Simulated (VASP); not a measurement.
Input of a VASP 6.6.1 run:

Contents of INCAR:

```
SYSTEM = NbB2
  PREC = Accurate
  ENCUT = 520
  EDIFF = 1E-6
  ISMEAR = 0
  SIGMA = 0.1
  LREAL = .False.
  LASPH = .True.
  NELM = 100
  ALGO = Fast
  ISIF = 2
  LWAVE = .False.
  LCHARG = .False.
  GGA = PE
  NBANDS = 16
```

KPOINTS

```
Automatic mesh
0
Gamma
  15 15 12
  0 0 0
```

POSCAR

```
NbB2
1.0
    3.2480100610      0.0000000000      0.0000000000
   -1.6240050305      2.8128592246      0.0000000000
    0.0000000000      0.0000000000      3.2215192604
Nb B
1 2
Direct
    0.0000000000      0.0000000000      0.0000000000
    0.3333333333      0.6666666667      0.5000000000
    0.6666666667      0.3333333333      0.5000000000
```

Potentials or basis: VASP PAW PBE potentials, release 64 (Nb_sv, B).

The run is started by

```bash
$ cat potpaw_PBE.64/Nb_sv/POTCAR potpaw_PBE.64/B/POTCAR > POTCAR
$ mpirun -np 1 vasp_std > vasp.out
```

Q: Predict the pressure.

A: -15.5 GPa.

Q: What does it give for the band gap on the k mesh?

A: None (metal or under the smearing width).

Stress tensor (GPa, compression positive):
```
-22.95   0.00   0.00
  0.00 -22.95   0.00
  0.00   0.00  -0.48
```

Caveat: so large a pressure means that the cell lies far from this level's equilibrium, or that cutoff or potentials fall short.

Time and hardware: the PBE single point behind this (3 atoms in its input) took 64 s of wall time on one MPI rank of Intel Xeon Platinum 8559C (Emerald Rapids). The host was shared, so the time is rough.
